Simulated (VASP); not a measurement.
# NaAlO3 (Pm-3m) in VASP: further runs

Runs on NaAlO3. Level: PBEsol. Tasks: single point.

All numbers are computed with VASP 6.6.1; they aren't measurements. Logs are shortened: lines on timing, memory, paths and dates and some standing lists are left out, and cuts for length are marked.

**1. The structure**

It takes space group Pm-3m (No. 221, cubic). The conventional cell has a = 3.754 Å, b = 3.754 Å, c = 3.754 Å, α = 90.00°, β = 90.00°, γ = 90.00°. Around Na (site symmetry m-3m) lie 12 O at 2.65 Å. Al (site symmetry m-3m) has 6 O at 1.88 Å as nearest neighbours. O (site symmetry 4/mmm) has 2 Al at 1.88 Å as nearest neighbours.

The cell comes from a database or a generator and needn't be the stable form of this composition.

**2. Single point, PBEsol**

INCAR reads:

```
SYSTEM = NaAlO3
  PREC = Accurate
  ENCUT = 520
  EDIFF = 1E-6
  ISMEAR = -1
  SIGMA = 0.1
  LREAL = .FALSE.
  LASPH = .TRUE.
  NELM = 100
  ALGO = Normal
  ISIF = 2
  LWAVE = .FALSE.
  LCHARG = .TRUE.
  GGA = PS
  LELF = .TRUE.
  LVHAR = .TRUE.
  NBANDS = 22
```

KPOINTS reads:

```
Automatic mesh
0
G
  6 6 6
  0 0 0
```

POSCAR reads:

```
NaAlO3
1.0
    3.7543800000      0.0000000000      0.0000000000
    0.0000000000      3.7543800000      0.0000000000
    0.0000000000      0.0000000000      3.7543800000
Na Al O
1 1 3
Direct
    0.0000000000      0.0000000000      0.0000000000
    0.5000000000      0.5000000000      0.5000000000
    0.5000000000      0.5000000000      0.0000000000
    0.5000000000      0.0000000000      0.5000000000
    0.0000000000      0.5000000000      0.5000000000
```

Potentials or basis: VASP PAW PBE potentials, release 64 (Na_pv, Al, O).

Run with:

```sh
cat potpaw_PBE.64/Na_pv/POTCAR potpaw_PBE.64/Al/POTCAR potpaw_PBE.64/O/POTCAR > POTCAR
mpirun -np 1 vasp_std > vasp.out
```

OUTCAR:

```text
SYSTEM = NaAlO3
   PREC = Accurate
   ENCUT = 520
   EDIFF = 1E-6
   ISMEAR = -1
   LREAL = .FALSE.
   LASPH = .TRUE.
   NELM = 100
   ISIF = 2
   GGA = PS

 ion  position               nearest neighbor table
   1  0.000  0.000  0.000-
   2  0.500  0.500  0.500-   3 1.88   4 1.88   5 1.88   3 1.88   4 1.88   5 1.88
   3  0.500  0.500  0.000-   2 1.88   2 1.88
   4  0.500  0.000  0.500-   2 1.88   2 1.88
   5  0.000  0.500  0.500-   2 1.88   2 1.88

  LATTYP: Found a simple cubic cell.
 ALAT       =     3.7543800000

  Lattice vectors:

 A1 = (   3.7543800000,   0.0000000000,   0.0000000000)
 A2 = (   0.0000000000,   3.7543800000,   0.0000000000)
 A3 = (   0.0000000000,   0.0000000000,   3.7543800000)

Analysis of symmetry for initial positions (statically):
=====================================================================
 Subroutine PRICEL returns:
 Original cell was already a primitive cell.

 Routine SETGRP: Setting up the symmetry group for a
 simple cubic supercell.

 Subroutine GETGRP returns: Found 48 space group operations
 (whereof 48 operations were pure point group operations)
 out of a pool of 48 trial point group operations.

The static configuration has the point symmetry O_h .

Analysis of symmetry for dynamics (positions and initial velocities):
=====================================================================
 Subroutine PRICEL returns:
 Original cell was already a primitive cell.

 Routine SETGRP: Setting up the symmetry group for a
 simple cubic supercell.

 Subroutine GETGRP returns: Found 48 space group operations
 (whereof 48 operations were pure point group operations)
 out of a pool of 48 trial point group operations.

The dynamic configuration has the point symmetry O_h .

 Subroutine INISYM returns: Found 48 space group operations
 (whereof 48 operations are pure point group operations),
 and found     1 'primitive' translations

----------------------------------------------------------------------------------------

                                     Primitive cell

  volume of cell :      52.9194

  direct lattice vectors                    reciprocal lattice vectors
     3.754380000  0.000000000  0.000000000     0.266355563  0.000000000  0.000000000
     0.000000000  3.754380000  0.000000000     0.000000000  0.266355563  0.000000000
     0.000000000  0.000000000  3.754380000     0.000000000  0.000000000  0.266355563

  length of vectors
     3.754380000  3.754380000  3.754380000     0.266355563  0.266355563  0.266355563

  position of ions in fractional coordinates (direct lattice)
     0.000000000  0.000000000  0.000000000
     0.500000000  0.500000000  0.500000000
     0.500000000  0.500000000  0.000000000
     0.500000000  0.000000000  0.500000000
     0.000000000  0.500000000  0.500000000

  ion indices of the primitive-cell ions
   primitive index   ion index
                 1           1
                 2           2
                 3           3
                 4           4
                 5           5

----------------------------------------------------------------------------------------

 KPOINTS: Automatic mesh

Automatic generation of k-mesh.
 Grid dimensions read from file:
 generate k-points for:    6    6    6

 Generating k-lattice:

  Cartesian coordinates                     Fractional coordinates (reciprocal lattice)
     0.044392594  0.000000000  0.000000000     0.166666667  0.000000000  0.000000000
     0.000000000  0.044392594  0.000000000     0.000000000  0.166666667  0.000000000
     0.000000000  0.000000000  0.044392594     0.000000000  0.000000000  0.166666667

  Length of vectors
     0.044392594  0.044392594  0.044392594

  Shift w.r.t. Gamma in fractional coordinates (k-lattice)
     0.000000000  0.000000000  0.000000000

 Subroutine IBZKPT returns following result:
 ===========================================

 Found     20 irreducible k-points:

 Following reciprocal coordinates:
            Coordinates               Weight
  0.000000  0.000000  0.000000      1.000000
  0.166667  0.000000  0.000000      6.000000
  0.333333  0.000000  0.000000      6.000000
  0.500000  0.000000  0.000000      3.000000
  0.166667  0.166667  0.000000     12.000000
  0.333333  0.166667  0.000000     24.000000
[... 12 lines left out ...]
  0.500000  0.500000  0.333333      6.000000
  0.500000  0.500000  0.500000      1.000000
   k-points           NKPTS =     20   k-points in BZ     NKDIM =     20   number of bands    NBANDS=     22
   number of dos      NEDOS =    301   number of ions     NIONS =      5
   total plane-waves  NPLWV =  21952
   dimension x,y,z NGX =    28 NGY =   28 NGZ =   28
   dimension x,y,z NGXF=    56 NGYF=   56 NGZF=   56
   ions per type =               1   1   3
   NGX,Y,Z   is equivalent  to a cutoff of  12.40, 12.40, 12.40 a.u.
   NGXF,Y,Z  is equivalent  to a cutoff of  24.80, 24.80, 24.80 a.u.
 SYSTEM =  NaAlO3
   PREC   = accura    normal or accurate (medium, high low for compatibility)
   ISTART =      0    job   : 0-new  1-cont  2-samecut
   ICHARG =      2    charge: 1-file 2-atom 10-const
   ISPIN  =      1    spin polarized calculation?
   LNONCOLLINEAR =      F non collinear calculations
   LSORBIT =      F    spin-orbit coupling
   LASPH  =      T    aspherical Exc in radial PAW
   ENCUT  =  520.0 eV  38.22 Ry    6.18 a.u.   6.98  6.98  6.98*2*pi/ulx,y,z
   NELM   =    100;   NELMIN=  2; NELMDL= -5     # of ELM steps
   EDIFF  = 0.1E-05   stopping-criterion for ELM
   LREAL  =      F    real-space projection
   EDIFFG = 0.1E-04   stopping-criterion for IOM
   NSW    =      0    number of steps for IOM
   IBRION =     -1    ionic relax: 0-MD 1-quasi-New 2-CG
   NFREE  =      0    steps in history (QN), initial steepest desc. (CG)
   ISIF   =      2    stress and relaxation
   ISYM   =      2    0-nonsym 1-usesym 2-fastsym
   POTIM  = 0.5000    time-step for ionic-motion
   TEBEG  =    0.0;   TEEND  =   0.0 temperature during run
   PSTRESS=    0.0 pullay stress
   NELECT =      28.0000    total number of electrons
   NUPDOWN=      -1.0000    fix difference up-down
   EMIN   =  10.00;   EMAX   =-10.00  energy-range for DOS
   EFERMI =   0.00;   METHOD = LEGACY
   ISMEAR =    -1;   SIGMA  =   0.10  broadening in eV -4-tet -1-fermi 0-gaus
   EFERMI_NEDOS =   21; number of points for ismear=-14 and -15
   IALGO  =     38    algorithm
   IMIX   =      4    mixing-type and parameters
     AMIX     =   0.40;   BMIX     =  1.00
     AMIX_MAG =   1.60;   BMIX_MAG =  1.00
  volume/ion in A,a.u.               =      10.58        71.42
  Fermi-wavevector in a.u.,A,eV,Ry     =   1.324106  2.502197 23.854490  1.753256
  Thomas-Fermi vector in A             =   2.453665
   LORBIT       =      0    0 simple, 1 ext, 2 COOP (PROOUT), +10 PAW based schemes
   GGA     = PS    functional components
   LHFCALC =     F    Hartree Fock is set to
   AEXX    =    0.0000 exact exchange contribution
   IVDW    =     0    specifies the selected vdW correction
   LEPSILON=     F    determine dielectric tensor
   LRPA    =     F    only Hartree local field effects (RPA)
 non-spin polarized calculation
  energy-cutoff  :      520.00
  volume of cell :       52.92
 maximum number of plane-waves:      1452
 NGX is ok and might be reduce to    28
   NGX = 13   NGY = 13   NGZ = 13

 number of electron      27.9999956 magnetization

 Free energy of the ion-electron system (eV)
  ---------------------------------------------------
  ext. energy  EPLUGINS =         0.00000000
  ---------------------------------------------------
  free energy    TOTEN  =       -29.74308607 eV

  energy without entropy =      -29.59278824  energy(sigma->0) =      -29.66793715

 E-fermi :   1.9415     XC(G=0): -10.5804

 val. band max:        1.8934599674   @ k =   0.3333   0.1667   0.1667
 cond. band min:       2.2030021855   @ k =   0.3333   0.3333   0.3333
 fundamental gap:      0.3095422181
 Fermi energy:         1.9414971140

 k-point     1 :       0.0000    0.0000    0.0000
  band No.  band energies     occupation
      1     -18.6415      2.00000
      2     -18.6415      2.00000
      3     -18.6415      2.00000
      4     -15.9986      2.00000
      5     -13.6539      2.00000
      6     -13.6539      2.00000
[... 14 lines left out ...]
     21      15.5607      0.00000
     22      15.5607      0.00000

 k-point     2 :       0.1667    0.0000    0.0000
  band No.  band energies     occupation
      1     -18.6587      2.00000
      2     -18.6406      2.00000
      3     -18.6406      2.00000
      4     -15.8631      2.00000
      5     -13.7975      2.00000
      6     -13.6454      2.00000
[... 14 lines left out ...]
     21      15.7976      0.00000
     22      15.7976      0.00000

 k-point     3 :       0.3333    0.0000    0.0000
  band No.  band energies     occupation
      1     -18.6917      2.00000
      2     -18.6387      2.00000
      3     -18.6387      2.00000
      4     -15.5142      2.00000
      5     -14.1642      2.00000
      6     -13.6274      2.00000
[... 14 lines left out ...]
     21      16.2007      0.00000
     22      16.3298      0.00000

 k-point     4 :       0.5000    0.0000    0.0000
  band No.  band energies     occupation
      1     -18.7074      2.00000
      2     -18.6378      2.00000
      3     -18.6378      2.00000
      4     -15.2336      2.00000
      5     -14.4547      2.00000
      6     -13.6183      2.00000
[... 14 lines left out ...]
     21      16.6361      0.00000
     22      16.7195      0.00000

 k-point     5 :       0.1667    0.1667    0.0000
  band No.  band energies     occupation
      1     -18.6615      2.00000
      2     -18.6507      2.00000
      3     -18.6397      2.00000
      4     -15.7348      2.00000
      5     -13.8449      2.00000
      6     -13.7196      2.00000
[... 14 lines left out ...]
     21      15.9279      0.00000
     22      16.2783      0.00000

 k-point     6 :       0.3333    0.1667    0.0000
  band No.  band energies     occupation
      1     -18.6867      2.00000
      2     -18.6501      2.00000
      3     -18.6379      2.00000
      4     -15.4023      2.00000
      5     -14.1538      2.00000
      6     -13.7321      2.00000
[... 14 lines left out ...]
     21      16.4326      0.00000
     22      16.8697      0.00000

 k-point     7 :       0.5000    0.1667    0.0000
  band No.  band energies     occupation
      1     -18.7004      2.00000
      2     -18.6483      2.00000
      3     -18.6369      2.00000
      4     -15.1310      2.00000
      5     -14.4277      2.00000
      6     -13.7255      2.00000
[... 224 lines left out ...]
      6     -14.3398      2.00000
[... 14 lines left out ...]
     21      16.3716      0.00000
     22      16.3716      0.00000

 k-point    17 :       0.3333    0.3333    0.3333
  band No.  band energies     occupation
      1     -18.6690      2.00000
      2     -18.6583      2.00000
      3     -18.6583      2.00000
      4     -14.7904      2.00000
      5     -14.1681      2.00000
      6     -14.1681      2.00000
[... 14 lines left out ...]
     21      16.1354      0.00000
     22      16.1354      0.00000

 k-point    18 :       0.5000    0.3333    0.3333
  band No.  band energies     occupation
      1     -18.6703      2.00000
      2     -18.6607      2.00000
      3     -18.6545      2.00000
      4     -14.5833      2.00000
      5     -14.3393      2.00000
      6     -14.1610      2.00000
[... 14 lines left out ...]
     21      16.0111      0.00000
     22      16.2263      0.00000

 k-point    19 :       0.5000    0.5000    0.3333
  band No.  band energies     occupation
      1     -18.6650      2.00000
      2     -18.6650      2.00000
      3     -18.6537      2.00000
      4     -14.3748      2.00000
      5     -14.3278      2.00000
      6     -14.3278      2.00000
[... 14 lines left out ...]
     21      16.0526      0.00000
     22      16.0663      0.00000

 k-point    20 :       0.5000    0.5000    0.5000
  band No.  band energies     occupation
      1     -18.6601      2.00000
      2     -18.6601      2.00000
      3     -18.6601      2.00000
      4     -14.3213      2.00000
      5     -14.3213      2.00000
      6     -14.3213      2.00000
[... 14 lines left out ...]
     21      16.0680      0.00000
     22      16.0680      0.00000

------------------------ aborting loop because EDIFF is reached ----------------------------------------

  FORCE on cell =-STRESS in cart. coord.  units (eV):
  Direction    XX          YY          ZZ          XY          YZ          ZX
  --------------------------------------------------------------------------------------
  -------------------------------------------------------------------------------------
  Total       -1.6412951     -1.6412951     -1.6412951     -0.0000000     -0.0000000      0.0000000
  in kB      -49.6915526    -49.6915526    -49.6915526     -0.0000000     -0.0000000      0.0000000
  external PRESSURE =     -49.6915526 kB  Pullay stress =       0.0000000 kB

 VOLUME and BASIS-vectors are now :
 -----------------------------------------------------------------------------
  energy-cutoff  :      520.00
  volume of cell :       52.92
      direct lattice vectors                 reciprocal lattice vectors
     3.754380000  0.000000000  0.000000000     0.266355563  0.000000000  0.000000000
     0.000000000  3.754380000  0.000000000     0.000000000  0.266355563  0.000000000
     0.000000000  0.000000000  3.754380000     0.000000000  0.000000000  0.266355563

 POSITION                                       TOTAL-FORCE (eV/Angst)
 -----------------------------------------------------------------------------------
      0.00000      0.00000      0.00000         0.000000      0.000000      0.000000
      1.87719      1.87719      1.87719         0.000000      0.000000      0.000000
      1.87719      1.87719      0.00000         0.000000      0.000000      0.000000
      1.87719      0.00000      1.87719         0.000000      0.000000      0.000000
      0.00000      1.87719      1.87719         0.000000      0.000000      0.000000
 -----------------------------------------------------------------------------------
    total drift:                                0.000000      0.000000      0.000000

  FREE ENERGIE OF THE ION-ELECTRON SYSTEM (eV)
  ---------------------------------------------------
  free  energy   TOTEN  =       -29.7430860696 eV

  energy  without entropy=      -29.5927882362  energy(sigma->0) =      -29.66793715
```

Run time: 15 s. Hardware: 1 thread of Intel Xeon Platinum 8375C at 2.90GHz (Ice Lake), shared host; peak memory 0.16 GiB.

What came out:

```yaml
Free_energy: -29.7431 eV
Pressure: -5.0 GPa
Band_gap_on_the_k_mesh: none (metal or under the smearing width)
```

Caveat: the PAW data sets were made with another functional, which shifts forces and pressure a little.

**3. Single point, PBEsol**

This run uses another cell than the first one, of 10.87 Å³/atom, 1.027 times its volume.

INCAR reads:

```
SYSTEM = NaAlO3
  ALGO = Normal
  EDIFF = 1E-6
  ENCUT = 520
  GGA = PS
  ISIF = 2
  ISMEAR = -1
  LASPH = .TRUE.
  LCHARG = .FALSE.
  LREAL = .FALSE.
  LWAVE = .FALSE.
  NBANDS = 22
  NELM = 80
  PREC = Accurate
  SIGMA = 0.1
```

KPOINTS reads:

```
k-points
0
G
  6 6 6
  0 0 0
```

POSCAR: that of step 2 with these lines changed.

```diff
@@ -2,5 +2,5 @@
 1.0
-    3.7543800000      0.0000000000      0.0000000000
-    0.0000000000      3.7543800000      0.0000000000
-    0.0000000000      0.0000000000      3.7543800000
+    3.7874599424      0.0000000000      0.0000000000
+    0.0000000000      3.7874599424      0.0000000000
+    0.0000000000      0.0000000000      3.7874599424
 Na Al O
```

Potentials or basis: VASP PAW PBE potentials, release 64 (Na_pv, Al, O).

Run with:

```sh
cat potpaw_PBE.64/Na_pv/POTCAR potpaw_PBE.64/Al/POTCAR potpaw_PBE.64/O/POTCAR > POTCAR
mpirun -np 1 vasp_std > vasp.out
```

Run time: 15 s. Hardware: 1 thread of Intel Xeon Platinum 8375C at 2.90GHz (Ice Lake), shared host; peak memory 0.16 GiB.

The run converged. Its results:

- Free energy: -29.6875 eV
- Pressure: -7.9 GPa
- Band gap on the k mesh: none (metal or under the smearing width)

Levels at points of the mesh, in eV from the Fermi level:
```tsv
k point	band 10	band 11	band 12	band 13	band 14	band 15	band 16	band 17	band 18	band 19
(0.00, 0.00, 0.00)	-0.43	-0.43	-0.43	-0.09	-0.09	-0.09	6.30	8.71	12.50	12.50
(0.50, 0.00, 0.00)	-2.15	-1.22	-1.22	-0.85	-0.22	-0.22	9.57	9.59	11.60	14.22
(0.50, 0.50, 0.00)	-1.41	-1.41	-1.25	-1.20	-1.20	0.66	10.85	11.49	11.49	12.71
(0.50, 0.50, 0.50)	-3.18	-1.23	-1.23	0.69	0.69	0.69	9.20	11.30	11.30	11.30
```

Caveat: the PAW data sets were made with another functional, which shifts forces and pressure a little.
